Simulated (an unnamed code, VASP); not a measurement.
# CeP2Pd2: VASP beside the unnamed code, part 2 of 2

Wanted: the spread between two codes on one cell, functional and k mesh.  Other levels of theory on this material are compared in a session of their own.

VASP 6.6.1 and the unnamed code.

So far. Step 2 (VASP: single point, PBEsol): The run ends at a pressure of -6.56 GPa, with forces up to 0.20 eV/Å.

In doubt: a part-filled 4f shell, where there is one, can sit in one of many states, so energies may not be the lowest and differences between runs may mislead; derivatives with an open 4f shell can jump between states, which bears on forces and vibrations.

## Step 3: unnamed code: single point, PBEsol

Level of this step: the unnamed code beside VASP: Kohn-Sham DFT, plane waves, PBEsol (unnamed code).

The unnamed code runs on its default PAW (the set named soft_2) files.

The same cell, functional, mesh and smearing now go to the unnamed code, which takes its cutoff from its data sets.

input.yaml

```yaml
crystal:
  lattice:
    - [-2.06797807, 2.06797807, 5.01595997]
    - [2.06797807, -2.06797807, 5.01595997]
    - [2.06797807, 2.06797807, -5.01595997]
  atoms:
    - { symbol: Ce, position: [0.0, 0.0, 0.0], spin: 1.0 }
    - { symbol: Pd, position: [0.25, 0.75, 0.5] }
    - { symbol: Pd, position: [0.75, 0.25, 0.5] }
    - { symbol: P, position: [0.61144297, 0.61144297, 0.0] }
    - { symbol: P, position: [0.38855703, 0.38855703, 0.0] }
hamiltonian:
  xc: pbesol
  pseudopotentials: { kind: paw }
magnetization:
  spin_polarized: true
kpoints:
  mp_grid: { grid: [10, 10, 10] }
scf:
  occupations: { method: methfessel_paxton, width: 0.1 }
  n_extra_bands: 7
output:
  forces: true
  stress: true
  eigenvalues: true
```

Command:

```console
$ dft run input.yaml --threads 2 --pin off --max-ram 4608MiB --backend cpu --events-out ev --progress --plain --runs-dir out
```

Numbers of over 12 decimals in the logs are rounded to 6 here.

The log of the run:

```text
scf.n_extra_bands = 7 over 29 filled bands (N_el = 58.0): the run solves 36 bands
Engine: dft, aarch64-unknown-linux-gnu
Pseudopotentials: kind: paw
Pseudopotential: Ce, paw, valence charge 12, recommended cutoff 420 eV (normal), Ce.paw
Pseudopotential: Pd, paw, valence charge 18, recommended cutoff 420 eV (normal), Pd.paw
Pseudopotential: P, paw, valence charge 5, recommended cutoff 420 eV (normal), P.paw
Functional definition: PBEsol
  exchange = pbesol_x
  correlation = pbesol_c
Crystal: 5 atoms, lattice volume = 85.804 Å³
Basis set: ecut = 420 eV, 1677 PW (Γ), exchange–correlation on 80×80×80 points (8 copies of the dense FFT grid, shifted against one another)
Bands: 36, of which v1, the nominal top of the filled ones, is band 29 counted from 1 (28 counted from 0)
Symmetry: 16 space group operations
Space group: I4/mmm (ITA 139), of the structure as read, at distance tolerance 4.4e-5 Å
Magnetic group: BNS 139.531 (UNI 1191), of the structure as read, at distance tolerance 4.4e-5 Å
k-points: 102 of 1000
Non-local potential: Ce, projectors of the file, l = 0: 3, l = 1: 2, l = 2: 2, l = 3: 3
Non-local potential: Pd, projectors of the file, l = 0: 2, l = 1: 2, l = 2: 2, l = 3: 1
Non-local potential: P, projectors of the file, l = 0: 2, l = 1: 2, l = 2: 2
PAW form: soft (Blöchl's): semilocal exchange-correlation on the pseudo side does not see the compensation charge
PAW frozen core: Ce, regenerated for the run's functional, and the local potential with it (the file was generated under x = pbe(κ = 0.804, μ = 0.219515), c = pbe(β = 0.066725))
PAW frozen core: Pd, regenerated for the run's functional, and the local potential with it (the file was generated under x = pbe(κ = 0.804, μ = 0.219515), c = pbe(β = 0.066725))
PAW frozen core: P, regenerated for the run's functional, and the local potential with it (the file was generated under x = pbe(κ = 0.804, μ = 0.219515), c = pbe(β = 0.066725))
PAW one-centre angular grid: Ce, 590 points (default); XC on 64 Gauss nodes
PAW one-centre angular grid: Pd, 590 points (default); XC on 64 Gauss nodes
PAW one-centre angular grid: P, 110 points (default); XC on 64 Gauss nodes
Initial density: superposition of atomic densities (chi_scale 0.1, normalization cell, long waves kept (reshape's long-wave potential 0.00 eV rms))
Starting moments: Σ|m| = 1 μB on 1 of 5 sites
Initial wavefunctions: pseudopotential atomic-orbital guess
Functional: x = pbesol(κ = 0.804, μ = 0.123457), c = pbesol(β = 0.046)
SCF iter   1: F=—  HF=-21800.282418 eV  |F-HF|=—  |Δ(HF+E_count)|=         —  Δρ=1.62e-1 (↑1.62e-1 ↓1.60e-1)  dr2=1.57e2  dr2_m=4.72e-1  M=0.021 μB ∫|m|=0.267 μB  β_m=0.30  ethr=3.10e-3  ⟨swp⟩=6.3  Hψ=30056  notcnv=0
Mixer restart at iter 1: flushing history
preconditioner: auto → Kerker (q_TF=auto, 2.556 Å⁻¹)  [metal: Δε(μ)=0.004 eV  Ē_g=7.982 eV  σ=0.100 eV  W_gap=0.02  n_scr=32 (ndim 8)  ℏωp=25.4 eV  f_vac=0.001  D(μ)=3.74/eV (n_scr^D=32)]
spin=Collinear: Kerker preconditioning applied to the charge; magnetization (m = ρ↑ − ρ↓) channel mixes plain (no charge-response kernel on spin).
SCF iter   2: F=—  HF=-21784.047140 eV  |F-HF|=—  |Δ(HF+E_count)|=    1.62e1  Δρ=4.71e-2 (↑3.91e-2 ↓4.71e-2)  dr2=4.44e0  dr2_m=1.28e-1  M=0.341 μB ∫|m|=0.420 μB  β_m=0.32  ethr=3.10e-3  ⟨swp⟩=4.0  Hψ=20398  notcnv=0  defer=245
SCF iter   3: F=—  HF=-21783.595636 eV  |F-HF|=—  |Δ(HF+E_count)|=   4.52e-1  Δρ=3.06e-2 (↑2.65e-2 ↓3.06e-2)  dr2=1.75e0  dr2_m=6.05e-2  M=0.320 μB ∫|m|=0.346 μB  β_m=0.56  ethr=3.10e-3  ⟨swp⟩=3.3  Hψ=11848  notcnv=0  defer=28
SCF iter   4: F=—  HF=-21783.166335 eV  |F-HF|=—  |Δ(HF+E_count)|=   4.29e-1  Δρ=8.43e-3 (↑8.43e-3 ↓4.10e-3)  dr2=1.09e-1  dr2_m=1.32e-2  M=0.334 μB ∫|m|=0.385 μB  β_m=0.66  ethr=3.02e-3  ⟨swp⟩=3.5  Hψ=21056  notcnv=0  defer=14
SCF iter   5: F=—  HF=-21783.229834 eV  |F-HF|=—  |Δ(HF+E_count)|=   6.35e-2  Δρ=3.05e-3 (↑3.05e-3 ↓2.68e-3)  dr2=6.67e-2  dr2_m=2.96e-4  M=0.331 μB ∫|m|=0.387 μB  β_m=0.77  ethr=1.88e-4  ⟨swp⟩=2.9  Hψ=15473  notcnv=1  defer=12
SCF iter   6: F=—  HF=-21783.261625 eV  |F-HF|=—  |Δ(HF+E_count)|=   3.18e-2  Δρ=1.98e-3 (↑1.98e-3 ↓1.68e-3)  dr2=3.13e-2  dr2_m=2.97e-4  M=0.381 μB ∫|m|=0.434 μB  β_m=0.80  ethr=1.15e-4  ⟨swp⟩=2.7  Hψ=14026  notcnv=0  defer=5
SCF iter   7: F=—  HF=-21783.262634 eV  |F-HF|=—  |Δ(HF+E_count)|=   1.01e-3  Δρ=1.36e-3 (↑1.36e-3 ↓1.35e-3)  dr2=9.05e-3  dr2_m=5.83e-4  M=0.426 μB ∫|m|=0.472 μB  β_m=0.90  ethr=5.39e-5  ⟨swp⟩=2.4  Hψ=13741  notcnv=0  defer=5
SCF iter   8: F=—  HF=-21783.260998 eV  |F-HF|=—  |Δ(HF+E_count)|=   1.64e-3  Δρ=4.34e-4 (↑3.25e-4 ↓4.34e-4)  dr2=5.54e-5  dr2_m=1.02e-4  M=0.450 μB ∫|m|=0.496 μB  β_m=0.95  ethr=1.56e-5  ⟨swp⟩=2.1  Hψ=12356  notcnv=0  defer=5
SCF iter   9: F=—  HF=-21783.261200 eV  |F-HF|=—  |Δ(HF+E_count)|=   2.02e-4  Δρ=1.09e-4 (↑1.09e-4 ↓6.11e-5)  dr2=3.62e-5  dr2_m=1.11e-6  M=0.445 μB ∫|m|=0.492 μB  β_m=0.98  ethr=9.55e-8  ⟨swp⟩=2.5  Hψ=13648  notcnv=0  defer=5
[...]
iteration 10: the input's own smearing fills from here on; a Gaussian of 0.1 eV has filled iterations ahead of it
[...]
SCF 1 converged in 21 iterations: F = -21783.244482 eV  dr2 = 7.28e-9
  greatest PAW one-centre occupation: 0.999 electrons in one spin orbital (limit 2), on the Pd atom at site 2 (counted from 0), in its partial waves of l = 0
Initial density: read from a saved state, or passed on in memory by an earlier SCF of this step, an earlier step, the calling program or the single point that the run made first
Starting moments: Σ|m| = 1 μB on 1 of 5 sites; this step starts from the density that it was given
Initial wavefunctions: those read from a saved state, or passed on in memory by an earlier step or the calling program
[...]
preconditioner: auto → Kerker (q_TF=auto, 2.556 Å⁻¹)  [metal: Δε(μ)=0.004 eV  Ē_g=6.905 eV  σ=0.100 eV  W_gap=0.01  n_scr=32 (ndim 8)  ℏωp=25.4 eV  f_vac=0.001  D(μ)=6.21/eV (n_scr^D=76)]
spin=Collinear: Kerker preconditioning applied to the charge; magnetization (m = ρ↑ − ρ↓) channel mixes plain (no charge-response kernel on spin).
SCF iter   2: F=—  HF=-21783.363291 eV  |F-HF|=—  |Δ(HF+E_count)|=   4.82e-3  Δρ=9.38e-3 (↑9.38e-3 ↓5.25e-3)  dr2=2.52e-1  dr2_m=3.79e-3  M=0.347 μB ∫|m|=0.378 μB  β_m=0.23  ethr=2.73e-4  ⟨swp⟩=2.1  Hψ=9050  notcnv=0
SCF iter   3: F=—  HF=-21783.349154 eV  |F-HF|=—  |Δ(HF+E_count)|=   1.41e-2  Δρ=2.24e-3 (↑2.24e-3 ↓1.55e-3)  dr2=7.09e-4  dr2_m=2.60e-3  M=0.429 μB ∫|m|=0.463 μB  β_m=0.16  ethr=2.73e-4  ⟨swp⟩=1.8  Hψ=8729  notcnv=0
SCF iter   4: F=—  HF=-21783.349242 eV  |F-HF|=—  |Δ(HF+E_count)|=   8.72e-5  Δρ=2.31e-3 (↑2.31e-3 ↓1.29e-3)  dr2=1.03e-3  dr2_m=2.41e-3  M=0.441 μB ∫|m|=0.477 μB  β_m=0.12  ethr=1.22e-6  ⟨swp⟩=1.9  Hψ=9490  notcnv=0
SCF iter   5: F=—  HF=-21783.349263 eV  |F-HF|=—  |Δ(HF+E_count)|=   2.15e-5  Δρ=1.50e-3 (↑1.50e-3 ↓1.19e-3)  dr2=1.59e-4  dr2_m=1.37e-3  M=0.451 μB ∫|m|=0.489 μB  β_m=0.21  ethr=1.22e-6  ⟨swp⟩=1.6  Hψ=9566  notcnv=0
SCF iter   6: F=—  HF=-21783.349626 eV  |F-HF|=—  |Δ(HF+E_count)|=   3.63e-4  Δρ=9.30e-4 (↑2.75e-4 ↓9.30e-4)  dr2=1.02e-3  dr2_m=1.83e-4  M=0.473 μB ∫|m|=0.514 μB  β_m=0.41  ethr=2.74e-7  ⟨swp⟩=2.0  Hψ=12627  notcnv=0
iter 7 did not close the SCF: its close was put off for a magnetic moment that had not settled (scf_convergence_deferred on its scf_iter line)
SCF iter   7: F=-21783.349630 eV  HF=-21783.349717 eV  |F-HF|=8.69e-5  |Δ(HF+E_count)|=   9.09e-5  Δρ=2.09e-4 (↑2.09e-4 ↓2.04e-4)  dr2=9.53e-5  dr2_m=8.85e-6  M=0.508 μB ∫|m|=0.555 μB  β_m=0.57  ethr=1.72e-7  ⟨swp⟩=2.0  Hψ=21501  notcnv=0
iter 8 did not close the SCF: its close was put off for a magnetic moment that had not settled (scf_convergence_deferred on its scf_iter line)
SCF iter   8: F=-21783.349716 eV  HF=-21783.349723 eV  |F-HF|=7.37e-6  |Δ(HF+E_count)|=   6.20e-6  Δρ=9.66e-5 (↑9.66e-5 ↓5.23e-5)  dr2=1.09e-5  dr2_m=3.14e-6  M=0.516 μB ∫|m|=0.564 μB  β_m=0.78  ethr=1.64e-7  ⟨swp⟩=1.4  Hψ=15921  notcnv=0
SCF iter   9: F=-21783.349725 eV  HF=-21783.349726 eV  |F-HF|=1.29e-6  |Δ(HF+E_count)|=   3.20e-6  Δρ=2.46e-5 (↑2.46e-5 ↓2.08e-5)  dr2=1.57e-6  dr2_m=8.01e-8  M=0.518 μB ∫|m|=0.567 μB  ethr=1.88e-8  ⟨swp⟩=1.7  Hψ=18614  notcnv=0
SCF 2 converged in 9 iterations: F = -21783.349725 eV  dr2 = 1.57e-6
this state was not tested for a lower state beside it, because cold or Methfessel-Paxton smearing, or corrected tetrahedra, fill the levels in a way that the test cannot read (fill_not_monotonic; see scf.lower_state_search)
SCF converged after 21 iterations
Magnetization: 0.3567 μB (29.1783 up, 28.8217 down)
Absolute magnetization: 0.4000 μB (∫|ρ↑−ρ↓|, with the PAW one-centre terms)
Spin contamination: 0.0101 ħ² per cell (⟨S²⟩ above its minimum at these occupations)
Per-site moments (μB) at R_I (Å): [(0.347747, 1.291524), (-0.00620929, 1.027830), (-0.00620929, 1.027830), (-0.00305448, 0.922339), (-0.00305448, 0.922339)]
Free energy (F): -21783.244482 eV
Harris-Foulkes:  -21783.244482 eV  (|F-HF|=7.25e-9)
Internal energy: -21783.251702 eV  (E = F + TS)
E sigma→0 (E₀):  -21783.246287 eV
Entropy (-TS):   0.007221 eV (1.444 meV/atom)
Fermi energy:    16.037867 eV
--- Per-component energies (eV) ---
  E_band       = -347.225486
  E_kinetic    = 1544.428855
  E_local      = -5644.551342  (includes V_loc(G=0)·N_el)
  E_nonlocal   = 463.871924
  E_hartree    = 2363.241394
  E_xc         = -682.901660
  E_vxc        = -795.990298  (∫ρ·V_xc dr)
  E_paw        = -13867.567306  (= ΣΔE_a)
  E_vpaw       = -641.466213  (= ΣTr[D̂ρ^β])
  E_aug_tail   = 0.000398  (compensation charges beyond the density's cutoff)
  E_ewald      = -5960.697502
  E_core_change = 0.923536  (= ΣΔE_core)
  E_smearing   = 0.007221  (= −TS)
  E_closure    = 0.000000  (closes the sum)
  Σ components = -21783.244482   (vs F -21783.244482, Δ=0.00e0)
--- Forces (eV/Å), atoms counted from 1 ---
  atom   1  Ce     0.00000000     0.00000000     0.00000000
  atom   2  Pd     0.00000000    -0.00000000     0.00000000
  atom   3  Pd     0.00000000    -0.00000000     0.00000000
  atom   4  P      0.00000000     0.00000000     0.21816901
  atom   5  P      0.00000000    -0.00000000    -0.21816901
  max |Σ_I F_I| component: 1.11e-16 eV/Å
--- Stress (GPa, compression-positive) ---
       -6.707126       0.000000       0.000000
        0.000000      -6.707126       0.000000
        0.000000       0.000000      -5.215897
  P = ⅓ Tr σ = -6.2100 GPa (-62.100 kbar)
--- Band table (eV; the first three rows and the last of 204) ---
  k-point 0 ↑: bands = [... 25 lower, 13.9127, 14.7337, 14.7450, 15.0346, 15.0346, 16.1867, 16.1870, 16.2584, ... 3 higher]
  k-point 1 ↑: bands = [... 25 lower, 13.9738, 14.4111, 14.7975, 14.9655, 15.5427, 16.1914, 16.2241, 16.2724, ... 3 higher]
  k-point 2 ↑: bands = [... 25 lower, 14.1047, 14.2090, 14.5857, 15.1720, 15.9641, 16.2018, 16.2430, 16.2793, ... 3 higher]
  k-point 101 ↓: bands = [... 25 lower, 14.2137, 14.7417, 16.2139, 16.2396, 16.3092, 16.3092, 16.3278, 16.5588, ... 3 higher]
```

Run time: 72 s. Hardware: 2 threads of Arm Neoverse V1, shared host; peak memory 0.98 GiB; 2.3 min of CPU time.

In the SCF lines HF is the Harris–Foulkes energy and dr2 the Hartree energy of the density residual, in eV; the loop may stop once dr2 is under the threshold and the program's other checks hold. Hψ counts applications of the Hamiltonian.

The run ends at a pressure of -6.21 GPa, with forces up to 0.22 eV/Å.

## Step 4: Differences

Known differences besides the potentials themselves: the data sets hold 58 valence electrons in the unnamed code (default PAW (the set named soft_2) files) and 42 in VASP; the cutoff is 420 eV in the unnamed code and 400 eV in VASP; the unnamed code makes its cores anew for this functional, VASP keeps those of its PBE data sets; VASP leaves aspherical gradient terms in its spheres out (LASPH is not set), the unnamed code keeps them; site moments are counted in spheres of each program's own size. Total energies have different zeros and are not compared.

Compared:

| quantity | unnamed code | VASP | difference |
| --- | --- | --- | --- |
| pressure (GPa) | -6.21 | -6.56 | +0.35 |
| total moment (μB) | 0.36 | 0.33 | +0.03 |
| moment on Ce1 (μB) | 0.35 | 0.32 | +0.03 |

Forces (eV/Å; atoms numbered as in POSCAR):

| atom | unnamed code x, y, z | VASP x, y, z |
| --- | --- | --- |
| Ce1 | 0.000, 0.000, 0.000 | 0.000, 0.000, 0.000 |
| Pd2 | 0.000, 0.000, 0.000 | 0.000, 0.000, 0.000 |
| Pd3 | 0.000, 0.000, 0.000 | 0.000, 0.000, 0.000 |
| P4 | 0.000, 0.000, 0.218 | 0.000, 0.000, 0.200 |
| P5 | 0.000, 0.000, -0.218 | 0.000, 0.000, -0.200 |

The forces differ by 6.7 meV/Å r.m.s., which is 9.2 % of the r.m.s. force of 0.07 eV/Å (both taken over all components).

## Step 5: unnamed code: single point, PBE

With cell and atoms fixed, the geometry can't cause a difference; cores, projectors, grids and the points listed under the comparison can.

The cell is taken from a series of VASP runs on this material, whose earlier steps may have relaxed, scaled or displaced it; both programs get it as it stands.

input.yaml, as its differences from that of step 3:

```diff
@@ -12,3 +12,3 @@
 hamiltonian:
-  xc: pbesol
+  xc: pbe
   pseudopotentials: { kind: paw }
```

The log of the run:

```text
[...]
Crystal: 5 atoms, lattice volume = 85.804 Å³
Basis set: ecut = 420 eV, 1677 PW (Γ), exchange–correlation on 80×80×80 points (8 copies of the dense FFT grid, shifted against one another)
Bands: 36, of which v1, the nominal top of the filled ones, is band 29 counted from 1 (28 counted from 0)
Symmetry: 16 space group operations
[...]
k-point 1 ↑: bands = [... 25 lower, 14.1275, 14.5699, 14.9344, 15.0962, 15.6934, 16.3006, 16.3401, 16.4097, ... 3 higher]
  k-point 2 ↑: bands = [... 25 lower, 14.2565, 14.3592, 14.7260, 15.3030, 16.1083, 16.3201, 16.3855, 16.4048, ... 3 higher]
  k-point 101 ↓: bands = [... 25 lower, 14.3707, 14.8691, 16.3626, 16.3960, 16.4580, 16.4580, 16.4862, 16.7499, ... 3 higher]
[key lines of the parts left out:]
SCF converged after 24 iterations
Magnetization: 0.3916 μB (29.1958 up, 28.8042 down)
Free energy (F): -22037.504314 eV
Fermi energy:    16.177610 eV
P = ⅓ Tr σ = -0.3911 GPa (-3.911 kbar)
```

Elapsed: 59 s, on 2 threads; peak memory 0.77 GiB; 1.9 min of CPU time.

The run ends at a pressure of -0.39 GPa, with forces up to 0.0033 eV/Å.

## Step 6: VASP: single point, PBE

The same cell, functional, mesh and smearing now go to VASP, with its own data sets and cutoff.

INCAR

```
SYSTEM = CeP2Pd2
PREC = Accurate
ENCUT = 400
EDIFF = 1E-06
NELM = 150
ISMEAR = 1
SIGMA = 0.1
LREAL = .FALSE.
ALGO = Normal
GGA = PE
NBANDS = 29
ISPIN = 2
MAGMOM = 1 0 0 0 0
LMAXMIX = 6
AMIX = 0.2
BMIX = 1E-04
AMIX_MAG = 0.8
BMIX_MAG = 1E-04
LORBIT = 11
LWAVE = .FALSE.
LCHARG = .FALSE.
KPAR = 4
```

POSCAR

```
CeP2Pd2
1.0
   -2.0679780700      2.0679780700      5.0159599700
    2.0679780700     -2.0679780700      5.0159599700
    2.0679780700      2.0679780700     -5.0159599700
Ce Pd P
1 2 2
Direct
    0.0000000000      0.0000000000      0.0000000000
    0.2500000000      0.7500000000      0.5000000000
    0.7500000000      0.2500000000      0.5000000000
    0.6114429700      0.6114429700      0.0000000000
    0.3885570300      0.3885570300      0.0000000000
```

KPOINTS

```
Automatic mesh
0
Gamma
10 10 10
0 0 0
```

The projector-augmented-wave data sets are Ce, Pd and P (PBE family, release 64).

Command:

```console
$ mpirun -np 4 vasp_std
```

The log of the run:

```text
[banner, memory and clock lines left out]
running    4 mpi-ranks, on    1 nodes
[...]
LDA part: xc-table for (Slater+PW92), standard interpolation
 POSCAR, INCAR and KPOINTS ok, starting setup
[...]
entering main loop
       N       E                     dE             d eps       ncg     rms          rms(c)
DAV:   1     0.284297568230E+03    0.28430E+03   -0.15430E+04 11840   0.134E+03
DAV:   2     0.726998608454E+01   -0.27703E+03   -0.25663E+03 13636   0.290E+02
DAV:   3    -0.312302603131E+02   -0.38500E+02   -0.35359E+02 16241   0.103E+02
DAV:   4    -0.329619587880E+02   -0.17317E+01   -0.16825E+01 17119   0.217E+01
[...]
DAV:  15    -0.319607712611E+02    0.23279E-04   -0.63976E-05 19436   0.621E-02    0.187E-02
DAV:  16    -0.319607704180E+02    0.84304E-06   -0.10428E-05 17033   0.173E-02    0.102E-02
DAV:  17    -0.319607708425E+02   -0.42448E-06   -0.14562E-06  9655   0.105E-02
   1 F= -.31960771E+02 E0= -.31963035E+02  d E =0.679118E-02  mag=     0.3787
```

OUTCAR, selected parts (step 6):

```text
  Total       -0.6473535     -0.6473535     -0.0520965     -0.0000000      0.0000000      0.0000000
  in kB      -12.0877690    -12.0877690     -0.9727768     -0.0000000      0.0000000      0.0000000
  external PRESSURE =      -8.3827716 kB  Pullay stress =       0.0000000 kB

 POSITION                                       TOTAL-FORCE (eV/Angst)
 -----------------------------------------------------------------------------------
      0.00000      0.00000      0.00000         0.000000      0.000000      0.000000
      2.06798      0.00000      2.50798         0.000000      0.000000     -0.000000
      0.00000      2.06798      2.50798         0.000000      0.000000      0.000000
      0.00000      0.00000      6.13395         0.000000      0.000000     -0.029427
      0.00000      0.00000      3.89797        -0.000000     -0.000000      0.029427
 -----------------------------------------------------------------------------------
    total drift:                                0.000000     -0.000000     -0.000000

  FREE ENERGIE OF THE ION-ELECTRON SYSTEM (eV)
  ---------------------------------------------------
  free  energy   TOTEN  =       -31.9607708425 eV

  energy  without entropy=      -31.9675620176  energy(sigma->0) =      -31.96303457

 magnetization (x)
# of ion       s       p       d       f       tot
--------------------------------------------------
    1       -0.001  -0.002   0.009   0.363   0.370
    2        0.000   0.000  -0.007   0.000  -0.007
    3        0.000   0.000  -0.007   0.000  -0.007
    4       -0.001  -0.004   0.000   0.000  -0.005
    5       -0.001  -0.004   0.000   0.000  -0.005
--------------------------------------------------
tot         -0.003  -0.009  -0.006   0.363   0.346

[... 2 parts as in an earlier step ...]

[... 1 further part left out ...]
[key lines of the parts left out:]
E-fermi :  10.1199
```

The run ends at a pressure of -0.84 GPa, with forces up to 0.029 eV/Å.

## Step 7: Comparison

Compared:

| quantity | unnamed code | VASP | difference |
| --- | --- | --- | --- |
| pressure (GPa) | -0.39 | -0.84 | +0.45 |
| total moment (μB) | 0.39 | 0.38 | +0.01 |
| moment on Ce1 (μB) | 0.38 | 0.37 | +0.01 |

At this near-relaxed geometry the largest component of a force difference is 33 meV/Å.

## Step 8: What came out

* r.m.s. force difference (single point, PBEsol): 6.7 meV/Å
* difference in total moment (single point, PBE): 0.013 μB
* r.m.s. force difference (single point, PBE): 12 meV/Å

In words: The r.m.s. force difference is 12 meV/Å (single point, PBE), at about the 12 meV/Å picked in this series as the mark of a large difference. 11 further runs of this series are not shown here. How closely two codes agree says nothing of how well the functional describes the real material.

[Lines on the potential files, build, host, timing and source positions are cut from VASP's logs without a mark.]

[Logs are printed without paths, hosts, clocks, repeated set-up lines and the standing remarks that a program may print on its own settings, such as how far it seeks lower states.]

[Hosts, paths, dates, database ids (printed as entryN), source tags and the programs' standing remarks are cut or masked in the printed files.]
